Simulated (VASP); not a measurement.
# Ta2O5 (P1) in VASP: a series of runs

Ta2O5 is run at these levels: PBEsol; tasks: single point.

Program: VASP 6.6.1. These are calculated values, not measurements. Logs are shortened: lines on timing, memory, paths and dates and some standing lists are left out, and cuts for length are marked.

### Step 1. The cell of the first run

The typed cell holds 14 atoms: a = 3.901 Å, b = 3.901 Å, c = 10.550 Å, α = 75.47°, β = 89.98°, γ = 81.18°.

### Step 2. Single point, PBEsol (the part above a cut slid along it)

INCAR

```
PREC = Accurate
ENCUT = 520
EDIFF = 1E-7
ISMEAR = 0
SIGMA = 0.05
LREAL = F
LASPH = T
NELM = 60
ALGO = Normal
ISIF = 2
LWAVE = F
LCHARG = F
GGA = PS
NBANDS = 65
```

KPOINTS

```
regular mesh
0
Gamma
  7 7 3
```

POSCAR

```
Ta2O5
1.0
   -2.9621467470      2.5380406705     -0.0166874688
   -2.9621467470     -2.5380406705     -0.0166874688
   -1.8030490759     -2.0304325364     10.1945750837
Ta O
4 10
Direct
    0.9149055224      0.4110973007      0.7300670708
    0.4149055224      0.3110973007      0.2300670708
    0.5048490427     -0.1651718658      0.9378329292
    0.0048490427     -0.2651718658      0.4378329292
    0.6925518669     -0.6261701378      0.9096916382
    0.1925518669      0.2738298622      0.4096916382
    0.2368850303      0.3165238518      0.0621071486
    0.7368850303      0.4165238518      0.5621071486
    0.9776022812     -0.1447622812      0.8339500000
    0.4776022812     -0.2447622812      0.3339500000
    0.1337904293     -0.2215193114      0.6057928514
    0.6337904293      0.6784806886      0.1057928514
    0.3984168272      0.2008814437      0.7582083618
    0.8984168272      0.1008814437      0.2582083618
```

Potentials or basis: VASP PAW PBE potentials, release 64 (Ta_pv, O).

The run is started by

```sh
cat potpaw_PBE.64/Ta_pv/POTCAR potpaw_PBE.64/O/POTCAR > POTCAR
mpirun -np 1 vasp_std > vasp.out
```

OUTCAR:

```text
PREC = Accurate
   ENCUT = 520
   EDIFF = 1E-7
   ISMEAR = 0
   LREAL = F
   LASPH = T
   NELM = 60
   ISIF = 2
   GGA = PS

 ion  position               nearest neighbor table
   1  0.915  0.411  0.730-   8 1.90  13 1.93  11 1.98   5 2.06   9 2.15  13 2.28   9 2.31   4 3.07
                             3 3.32   3 3.33   3 3.33
   2  0.415  0.311  0.230-   7 1.90  14 1.93  12 1.98   6 2.06  10 2.15  14 2.28  10 2.31   3 3.30
                             4 3.32   4 3.33   4 3.33
   3  0.505  0.835  0.938-  12 1.77   5 1.93  13 2.06   9 2.15   5 2.28   9 2.31   7 2.49   7 2.64
                             2 3.30   1 3.32   1 3.33   1 3.33
   4  0.005  0.735  0.438-  11 1.90   6 1.93   8 1.98  14 2.06  10 2.15   6 2.28  10 2.31   1 3.07
                             2 3.32   2 3.33   2 3.33
   5  0.693  0.374  0.910-   3 1.93   1 2.06   3 2.28
   6  0.193  0.274  0.410-   4 1.93   2 2.06   4 2.28
   7  0.237  0.317  0.062-   2 1.90   3 2.49   3 2.64
   8  0.737  0.417  0.562-   1 1.90   4 1.98
   9  0.978  0.855  0.834-   3 2.15   1 2.15   1 2.31   3 2.31
  10  0.478  0.755  0.334-   4 2.15   2 2.15   2 2.31   4 2.31
  11  0.134  0.778  0.606-   4 1.90   1 1.98
  12  0.634  0.678  0.106-   3 1.77   2 1.98
  13  0.398  0.201  0.758-   1 1.93   3 2.06   1 2.28
  14  0.898  0.101  0.258-   2 1.93   4 2.06   2 2.28

  LATTYP: Found a triclinic cell.
 ALAT       =     3.9008002086
 B/A-ratio  =     2.7045793922
 C/A-ratio  =     1.0000000000
 COS(alpha) =     0.0004241178
 COS(beta)  =     0.1533191531
 COS(gamma) =     0.2508677466

  Lattice vectors:

 A1 = (  -2.9621467470,  -2.5380406705,  -0.0166874688)
 A2 = (  -1.8030490759,  -2.0304325364,  10.1945750837)
 A3 = (  -2.9621467470,   2.5380406705,  -0.0166874688)

Analysis of symmetry for initial positions (statically):
=====================================================================
 Subroutine PRICEL returns:
 Original cell was already a primitive cell.

 Routine SETGRP: Setting up the symmetry group for a
 triclinic supercell.

 Subroutine GETGRP returns: Found  1 space group operations
 (whereof  1 operations were pure point group operations)
 out of a pool of  2 trial point group operations.

The static configuration has the point symmetry C_1 .

Analysis of symmetry for dynamics (positions and initial velocities):
=====================================================================
 Subroutine PRICEL returns:
 Original cell was already a primitive cell.

 Routine SETGRP: Setting up the symmetry group for a
 triclinic supercell.

 Subroutine GETGRP returns: Found  1 space group operations
 (whereof  1 operations were pure point group operations)
 out of a pool of  2 trial point group operations.

The dynamic configuration has the point symmetry C_1 .

 Subroutine INISYM returns: Found  1 space group operations
 (whereof  1 operations are pure point group operations),
 and found     1 'primitive' translations

----------------------------------------------------------------------------------------

                                     Primitive cell

  volume of cell :     153.4394

  direct lattice vectors                    reciprocal lattice vectors
    -2.962146747  2.538040671 -0.016687469    -0.168849304  0.197002359  0.009373262
    -2.962146747 -2.538040671 -0.016687469    -0.168407660 -0.197002359 -0.069021737
    -1.803049076 -2.030432536 10.194575084    -0.000552055  0.000000000  0.097993748

  length of vectors
     3.900800209  3.900800209 10.550023857     0.259630266  0.268207139  0.097995303

  position of ions in fractional coordinates (direct lattice)
     0.914905522  0.411097301  0.730067071
     0.414905522  0.311097301  0.230067071
     0.504849043  0.834828134  0.937832929
     0.004849043  0.734828134  0.437832929
     0.692551867  0.373829862  0.909691638
     0.192551867  0.273829862  0.409691638
     0.236885030  0.316523852  0.062107149
     0.736885030  0.416523852  0.562107149
     0.977602281  0.855237719  0.833950000
     0.477602281  0.755237719  0.333950000
     0.133790429  0.778480689  0.605792851
     0.633790429  0.678480689  0.105792851
     0.398416827  0.200881444  0.758208362
[... 30 lines left out ...]
    -0.024121329  0.028143194  0.001339037     0.142857143  0.000000000 -0.000000000
    -0.024058237 -0.028143194 -0.009860248    -0.000000000  0.142857143  0.000000000
    -0.000184018  0.000000000  0.032664583     0.000000000  0.000000000  0.333333333

  Length of vectors
     0.037090038  0.038315306  0.032665101

  Shift w.r.t. Gamma in fractional coordinates (k-lattice)
     0.000000000  0.000000000  0.000000000

 Subroutine IBZKPT returns following result:
 ===========================================

 Found     74 irreducible k-points:

 Following reciprocal coordinates:
            Coordinates               Weight
  0.000000  0.000000  0.000000      1.000000
  0.142857 -0.000000 -0.000000      2.000000
  0.285714 -0.000000 -0.000000      2.000000
  0.428571 -0.000000  0.000000      2.000000
  0.000000  0.142857  0.000000      2.000000
  0.142857  0.142857 -0.000000      2.000000
[... 16 lines left out ...]
 -0.428571  0.428571 -0.000000      2.000000
 -0.285714  0.428571  0.000000      2.000000
 [... further k-points ...]
   k-points           NKPTS =     74   k-points in BZ     NKDIM =     74   number of bands    NBANDS=     65
   number of dos      NEDOS =    301   number of ions     NIONS =     14
   total plane-waves  NPLWV =  72000
   dimension x,y,z NGX =    30 NGY =   30 NGZ =   80
   dimension x,y,z NGXF=    60 NGYF=   60 NGZF=  160
   ions per type =               4  10
   NGX,Y,Z   is equivalent  to a cutoff of  12.79, 12.79, 12.61 a.u.
   NGXF,Y,Z  is equivalent  to a cutoff of  25.57, 25.57, 25.21 a.u.
 SYSTEM =  unknown system
   PREC   = accura    normal or accurate (medium, high low for compatibility)
   ISTART =      0    job   : 0-new  1-cont  2-samecut
   ICHARG =      2    charge: 1-file 2-atom 10-const
   ISPIN  =      1    spin polarized calculation?
   LNONCOLLINEAR =      F non collinear calculations
   LSORBIT =      F    spin-orbit coupling
   LASPH  =      T    aspherical Exc in radial PAW
   ENCUT  =  520.0 eV  38.22 Ry    6.18 a.u.   7.25  7.25 19.62*2*pi/ulx,y,z
   NELM   =     60;   NELMIN=  2; NELMDL= -5     # of ELM steps
   EDIFF  = 0.1E-06   stopping-criterion for ELM
   LREAL  =      F    real-space projection
   EDIFFG = 0.1E-05   stopping-criterion for IOM
   NSW    =      0    number of steps for IOM
   IBRION =     -1    ionic relax: 0-MD 1-quasi-New 2-CG
   NFREE  =      0    steps in history (QN), initial steepest desc. (CG)
   ISIF   =      2    stress and relaxation
   ISYM   =      2    0-nonsym 1-usesym 2-fastsym
   POTIM  = 0.5000    time-step for ionic-motion
   TEBEG  =    0.0;   TEEND  =   0.0 temperature during run
   PSTRESS=    0.0 pullay stress
   NELECT =     104.0000    total number of electrons
   NUPDOWN=      -1.0000    fix difference up-down
   EMIN   =  10.00;   EMAX   =-10.00  energy-range for DOS
   EFERMI =   0.00;   METHOD = LEGACY
   ISMEAR =     0;   SIGMA  =   0.05  broadening in eV -4-tet -1-fermi 0-gaus
   EFERMI_NEDOS =   21; number of points for ismear=-14 and -15
   IALGO  =     38    algorithm
   IMIX   =      4    mixing-type and parameters
     AMIX     =   0.40;   BMIX     =  1.00
     AMIX_MAG =   1.60;   BMIX_MAG =  1.00
  volume/ion in A,a.u.               =      10.96        73.96
  Fermi-wavevector in a.u.,A,eV,Ry     =   1.438049  2.717519 28.136643  2.067985
  Thomas-Fermi vector in A             =   2.557059
   LORBIT       =      0    0 simple, 1 ext, 2 COOP (PROOUT), +10 PAW based schemes
   GGA     = PS    functional components
   LHFCALC =     F    Hartree Fock is set to
   AEXX    =    0.0000 exact exchange contribution
   IVDW    =     0    specifies the selected vdW correction
   LEPSILON=     F    determine dielectric tensor
   LRPA    =     F    only Hartree local field effects (RPA)
 non-spin polarized calculation
 Gauss-broadening in eV      SIGMA  =   0.05
  energy-cutoff  :      520.00
  volume of cell :      153.44
 maximum number of plane-waves:      4153
 NGX is ok and might be reduce to    30
   NGX = 15   NGY = 15   NGZ = 39

 number of electron     104.0000002 magnetization

 Free energy of the ion-electron system (eV)
  ---------------------------------------------------
  ext. energy  EPLUGINS =         0.00000000
  ---------------------------------------------------
  free energy    TOTEN  =      -135.98366174 eV

  energy without entropy =     -135.98366174  energy(sigma->0) =     -135.98366174

 E-fermi :   3.8434     XC(G=0): -11.8127

 val. band max:        3.5803746649   @ k =   0.2857  -0.4286   0.3333
 cond. band min:       5.5923776448   @ k =   0.4286   0.0000   0.3333
 fundamental gap:      2.0120029800
 Fermi energy:         3.8434326633

 k-point     1 :       0.0000    0.0000    0.0000
  band No.  band energies     occupation
      1     -31.8093      2.00000
      2     -31.6070      2.00000
      3     -31.5253      2.00000
      4     -31.4709      2.00000
      5     -31.4049      2.00000
      6     -31.3577      2.00000
[... 1597 lines left out ...]
     63       8.7393      0.00000
     64       8.9522      0.00000

 [... further k-points ...]

 [bands above 64 left out]

------------------------ aborting loop because EDIFF is reached ----------------------------------------

  FORCE on cell =-STRESS in cart. coord.  units (eV):
  Direction    XX          YY          ZZ          XY          YZ          ZX
  --------------------------------------------------------------------------------------
  -------------------------------------------------------------------------------------
  Total        0.3722158     -1.1602249      5.1421526     -2.0988201      0.4892189     -0.9215834
  in kB        3.8865884    -12.1147926     53.6931362    -21.9153809      5.1083077     -9.6229552
  external PRESSURE =      15.1549773 kB  Pullay stress =       0.0000000 kB

 VOLUME and BASIS-vectors are now :
 -----------------------------------------------------------------------------
  energy-cutoff  :      520.00
  volume of cell :      153.44
      direct lattice vectors                 reciprocal lattice vectors
    -2.962146747  2.538040671 -0.016687469    -0.168849304  0.197002359  0.009373262
    -2.962146747 -2.538040671 -0.016687469    -0.168407660 -0.197002359 -0.069021737
    -1.803049076 -2.030432536 10.194575084    -0.000552055  0.000000000  0.097993748

 POSITION                                       TOTAL-FORCE (eV/Angst)
 -----------------------------------------------------------------------------------
     -5.24416     -0.20367      7.42060        -0.162422      0.050521     -0.027775
     -2.56535     -0.20367      2.33332         0.911741      0.104412     -0.621915
     -5.65928     -2.74171      9.53845         1.625388     -0.138819     -1.662296
     -2.98047     -2.74171      4.45118        -0.027528     -0.100634     -0.155134
     -4.79900     -1.03814      9.25612         0.253104      0.444252     -0.610057
     -2.12019     -1.03814      4.16885         0.117738      0.025613      0.106574
     -1.75126     -0.32823      0.62392        -0.256305      0.288358      0.119050
     -4.43007     -0.32823      5.71120         0.151571     -0.011274     -0.107466
     -6.93279     -1.38271      8.47118         0.129628     -0.090283      0.790413
     -4.25398     -1.38271      3.38391        -0.015219     -0.077011     -0.109864
     -3.79456     -2.86627      6.16058        -0.145704     -0.111144      0.175627
     -4.07789     -0.32823      1.05661        -2.392154     -0.112910      2.716889
     -3.14230     -1.03814      7.71961        -0.197656     -0.299907     -0.621618
     -3.42563      1.49990      2.61565         0.007817      0.028826      0.007571
 -----------------------------------------------------------------------------------
    total drift:                                0.000013     -0.000810     -0.001137

  FREE ENERGIE OF THE ION-ELECTRON SYSTEM (eV)
  ---------------------------------------------------
  free  energy   TOTEN  =      -135.9836617373 eV

  energy  without entropy=     -135.9836617373  energy(sigma->0) =     -135.98366174
```

It took 10 min on 1 thread of Intel Xeon Platinum 8488C (Sapphire Rapids), shared host; peak memory 0.6 GiB.

Results:

```
Free energy            : -135.9837 eV
Pressure               : 1.5 GPa
Largest force          : 3.622 eV/Å
Band gap on the k mesh : 2.01 eV (least direct gap 2.14 eV)
```

Forces in eV/Å, atoms in the order of the input:
```
Ta  -0.162  0.051 -0.028
Ta   0.912  0.104 -0.622
Ta   1.625 -0.139 -1.662
Ta  -0.028 -0.101 -0.155
O    0.253  0.444 -0.610
O    0.118  0.026  0.107
O   -0.256  0.288  0.119
O    0.152 -0.011 -0.107
O    0.130 -0.090  0.790
O   -0.015 -0.077 -0.110
O   -0.146 -0.111  0.176
O   -2.392 -0.113  2.717
O   -0.198 -0.300 -0.622
O    0.008  0.029  0.008
```

Stress tensor (GPa, compression positive):
```
 0.39 -2.19 -0.96
-2.19 -1.21  0.51
-0.96  0.51  5.37
```

Levels at points of the mesh, in eV from the valence-band top:
```
           k point  band 48  band 49  band 50  band 51  band 52  band 53  band 54  band 55  band 56  band 57
(0.00, 0.00, 0.00)    -1.47    -1.30    -0.87    -0.56    -0.04     3.01     3.14     3.50     3.83     3.97
```

Caveat: the cell differs from its parent crystal (the part above a cut slid along it); the stress differs along the axes, from -1 to 5 GPa; the PAW data sets were made with another functional, which shifts forces and pressure a little; spin-orbit coupling is left out, which moves the levels of the heavy elements. A k mesh can miss the band edges.

### Step 3. Single point, PBEsol (the part above a cut slid along it)

INCAR

```
SYSTEM = Ta2O5
  PREC = Accurate
  ENCUT = 520
  EDIFF = 1E-7
  ISMEAR = 0
  SIGMA = 0.05
  LREAL = .False.
  LASPH = .True.
  NELM = 100
  ALGO = Normal
  ISIF = 2
  LWAVE = .False.
  LCHARG = .False.
  GGA = PS
  NBANDS = 65
```

KPOINTS

```
Automatic mesh
0
Gamma
  7 7 3
  0 0 0
```

POSCAR

```
Ta2O5
1.0
   -2.9621467470      2.5380406705     -0.0166874688
   -2.9621467470     -2.5380406705     -0.0166874688
   -1.2106197265     -1.5228244023     10.1979125774
Ta O
4 10
Direct
    0.9149055224      0.5571107148      0.7300670708
    0.4149055224      0.3571107148      0.2300670708
    0.5048490427      0.0223947201      0.9378329292
    0.0048490427     -0.1776052799      0.4378329292
    0.6925518669     -0.4442318101      0.9096916382
    0.1925518669      0.3557681899      0.4096916382
    0.2368850303      0.3289452815      0.0621071486
    0.7368850303      0.5289452815      0.5621071486
    0.9776022812      0.0220277188      0.8339500000
    0.4776022812     -0.1779722812      0.3339500000
    0.1337904293     -0.1003607411      0.6057928514
    0.6337904293      0.6996392589      0.1057928514
    0.3984168272      0.3525231160      0.7582083618
    0.8984168272      0.1525231160      0.2582083618
```

Potentials or basis: VASP PAW PBE potentials, release 64 (Ta_pv, O).

The run is started by

```sh
cat potpaw_PBE.64/Ta_pv/POTCAR potpaw_PBE.64/O/POTCAR > POTCAR
mpirun -np 1 vasp_std > vasp.out
```

Run time: 21 min. Hardware: 1 thread of Oxide Virtual Turin-like, shared host; peak memory 0.56 GiB.

Results (log left out):

| Item | Value |
| --- | --- |
| Free energy | -136.0203 eV |
| Pressure | -0.8 GPa |
| Largest force | 2.853 eV/Å |
| Band gap on the k mesh | 1.78 eV (least direct gap 1.87 eV) |

Forces on the atoms (eV/Å):
```
Ta  -0.020 -0.054 -0.266
Ta  -0.636  0.003 -0.810
Ta  -1.102 -0.952  1.976
Ta  -0.040 -0.076 -0.357
O    1.123  0.639 -1.685
O    0.084  0.053  0.099
O    1.362  2.200 -1.202
O    0.152  0.017  0.045
O    0.038  0.388  1.082
O    0.012 -0.056  0.265
O   -0.160 -0.120  0.331
O   -0.975 -2.088  0.769
O    0.165  0.102 -0.385
O   -0.003 -0.055  0.137
```

Stress tensor (GPa, compression positive):
```
 0.70 -0.01 -2.24
-0.01 -4.17 -1.89
-2.24 -1.89  0.96
```

Levels at points of the mesh, in eV from the valence-band top:
| k point | band 50 | band 51 | band 52 | band 53 | band 54 | band 55 |
| --- | --- | --- | --- | --- | --- | --- |
| (0.00, 0.00, 0.00) | -1.06 | -0.66 | -0.29 | 2.23 | 2.74 | 3.17 |

Caveat: the cell differs from its parent crystal (the part above a cut slid along it); the stress differs along the axes, from -4 to 1 GPa; the PAW data sets were made with another functional, which shifts forces and pressure a little; spin-orbit coupling is left out, which moves the levels of the heavy elements.
